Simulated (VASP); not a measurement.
# SrO, molecular dynamics at constant energy: which settings are enough?

SrO, Fm-3m (no. 225), 8 atoms in the cell. PBE, molecular dynamics; PAW potentials Sr_sv, O (PBE set). VASP 6.6.1.

Wanted: spread of the conserved energy within 1 meV/atom; rise of the mean potential energy above the start within 2 meV/atom; mean pressure within 0.5 GPa.

Ensemble: NVE; Temperature set (K): 600.

POSCAR:
```
SrO
1.0
    5.1326000000      0.0000000000      0.0000000000
    0.0000000000      5.1326000000      0.0000000000
    0.0000000000      0.0000000000      5.1326000000
Sr O
4 4
Direct
    0.5000000000      0.0000000000      0.0000000000
    0.5000000000      0.5000000000      0.5000000000
    0.0000000000      0.0000000000      0.5000000000
    0.0000000000      0.5000000000      0.0000000000
    0.0000000000      0.0000000000      0.0000000000
    0.0000000000      0.5000000000      0.5000000000
    0.5000000000      0.0000000000      0.5000000000
    0.5000000000      0.5000000000      0.0000000000
```

The series start from Time step (fs): 1; Electronic threshold (eV): 1e-5; Cutoff (eV): 400; k mesh: 2 × 2 × 2; Precision and projection: Accurate, reciprocal space; Electronic algorithm: Normal; Extrapolation between steps: IWAVPR 12, NELMIN 4. Each series keeps the choices made before it, and each single choice may use up half of a tolerance.

## Time step (fs)

| Time step (fs) | Spread of the conserved energy (meV/atom) | Rise of the mean potential energy above the start (meV/atom) | Mean pressure (GPa) | Time (s) |
|---|---|---|---|---|
| 3 | 0.3 | 29.2 | 0.93 | 33 |
| 2 | 0.1 | 30.4 | 0.95 | 45 |
| 1.5 | 0.1 | 31.0 | 0.95 | 56 |
| 1 | 0.0 | 31.1 | 0.95 | 86 |
| 0.5 (reference) | 0.0 | 31.4 | 0.96 | 151 |

Chosen: 2, the loosest value from which every tighter one stays within half of the tolerance.

## Electronic threshold (eV)

| Electronic threshold (eV) | Spread of the conserved energy (meV/atom) | Rise of the mean potential energy above the start (meV/atom) | Mean pressure (GPa) | Time (s) |
|---|---|---|---|---|
| 0.001 | 0.2 | 30.4 | 0.95 | 40 |
| 0.0001 | 0.1 | 30.4 | 0.94 | 42 |
| 1e-5 | 0.1 | 30.4 | 0.95 | 45 |
| 1e-6 | 0.1 | 30.4 | 0.95 | 50 |
| 1e-7 (reference) | 0.1 | 30.4 | 0.95 | 57 |

Chosen: 0.001.

## Cutoff (eV)

| Cutoff (eV) | Spread of the conserved energy (meV/atom) | Rise of the mean potential energy above the start (meV/atom) | Mean pressure (GPa) | Time (s) |
|---|---|---|---|---|
| 300 | 0.2 | 30.7 | -18.42 | 27 |
| 360 | 0.2 | 30.5 | -3.50 | 30 |
| 400 | 0.2 | 30.4 | 0.95 | 40 |
| 460 | 0.2 | 30.4 | 3.44 | 40 |
| 520 | 0.2 | 30.4 | 3.93 | 47 |
| 580 (reference) | 0.1 | 30.4 | 3.88 | 51 |

Chosen: 520.

## k mesh

| k mesh | Spread of the conserved energy (meV/atom) | Rise of the mean potential energy above the start (meV/atom) | Mean pressure (GPa) | Time (s) |
|---|---|---|---|---|
| 1 × 1 × 1 | no result | no result | no result | 18 |
| 2 × 2 × 2 | 0.2 | 30.4 | 3.93 | 47 |
| 3 × 3 × 3 | 0.2 | 27.6 | 5.15 | 99 |
| 4 × 4 × 4 (reference) | 0.2 | 28.0 | 5.05 | 186 |

Chosen: 3 × 3 × 3.

## Precision and projection

| Precision and projection | Spread of the conserved energy (meV/atom) | Rise of the mean potential energy above the start (meV/atom) | Mean pressure (GPa) | Time (s) |
|---|---|---|---|---|
| Accurate, reciprocal space | 0.2 | 27.6 | 5.15 | 99 |
| Accurate, Auto | 0.2 | 27.6 | 5.14 | 160 |
| Normal, Auto | 0.2 | 27.5 | 5.15 | 66 |
| Single, Auto | 0.2 | 27.7 | 5.14 | 117 |
| Low, On | no result | no result | no result | 67 |

Chosen: Normal, Auto, the fastest of those that stay within half of the tolerance.

## Electronic algorithm

| Electronic algorithm | Spread of the conserved energy (meV/atom) | Rise of the mean potential energy above the start (meV/atom) | Mean pressure (GPa) | Time (s) |
|---|---|---|---|---|
| Normal | 0.2 | 27.5 | 5.15 | 66 |
| Fast | 0.3 | 27.4 | 5.14 | 69 |
| VeryFast | 0.5 | 27.3 | 5.14 | 75 |
| All | 0.7 | 27.2 | 5.09 | 84 |

Chosen: Normal; no other choice that stays within half of the tolerance saves 30 % of the time.

## Extrapolation between steps

| Extrapolation between steps | Spread of the conserved energy (meV/atom) | Rise of the mean potential energy above the start (meV/atom) | Mean pressure (GPa) | Time (s) |
|---|---|---|---|---|
| IWAVPR 12, NELMIN 4 | 0.2 | 27.5 | 5.15 | 66 |
| NELMIN 2 | 0.2 | 27.4 | 5.16 | 54 |
| MAXMIX 40 | 0.1 | 27.5 | 5.13 | 66 |
| IWAVPR 11 | 0.1 | 27.4 | 5.14 | 66 |
| IWAVPR 0 | 2.6 | 26.5 | 5.08 | 81 |
| IWAVPR 13 | 0.4 | 27.3 | 5.22 | 64 |

Chosen: IWAVPR 12, NELMIN 4.

## All choices together

| Input | Spread of the conserved energy (meV/atom) | Rise of the mean potential energy above the start (meV/atom) | Mean pressure (GPa) | Time (s) |
|---|---|---|---|---|
| defaults with a 3 fs step (naive) | no result | no result | no result | 16 |
| chosen settings | 0.2 | 27.5 | 5.15 | 66 |
| reference settings throughout | 0.0 | 29.0 | 4.99 | 705 |

The tolerance is met.

## The input

INCAR:
```
ALGO     = Normal         # electronic algorithm
ANDERSEN_PROB= 0.0          
EDIFF    = 0.001          # SCF threshold, eV
ENCUT    = 520            # plane-wave cutoff, eV
GGA      = PE             # functional
IBRION   = 0              # ionic algorithm
ISIF     = 2              # what is computed and relaxed
ISMEAR   = 0              # smearing method
ISYM     = 0            
KPAR     = 4            
LASPH    = T              # aspherical terms in the spheres
LCHARG   = F              # write CHGCAR
LREAL    = Auto         
LWAVE    = F              # write WAVECAR
MDALGO   = 1            
NELM     = 60             # most SCF steps
NELMIN   = 4            
NSW      = 20             # ionic steps
POTIM    = 2.0            # step
PREC     = Normal         # precision mode
RANDOM_SEED= 449820 0 0   
SIGMA    = 0.05           # smearing width, eV
TEBEG    = 600           
```

KPOINTS:
```
Automatic mesh
0
Gamma
  3 3 3
  0 0 0
```

Commands:
```
cat potpaw_PBE.64/Sr_sv/POTCAR potpaw_PBE.64/O/POTCAR > POTCAR
mpirun -np 4 vasp_std > vasp.out
```

Limits: 40 fs of 8 atoms are too short for converged averages; the cell is only 5.1 Å across, so each atom moves in step with near copies of itself.

The chosen input took VASP 6.6.1 66 s on 4 cores (AMD EPYC 9R45 (Zen 5)), a shared host.

## An input that fails: too few electronic steps

It runs to its end, but gives no usable result.

Changed tags against the starting input:
```
- NELMIN = 4
- NELM = 60
+ NELM = 3
```
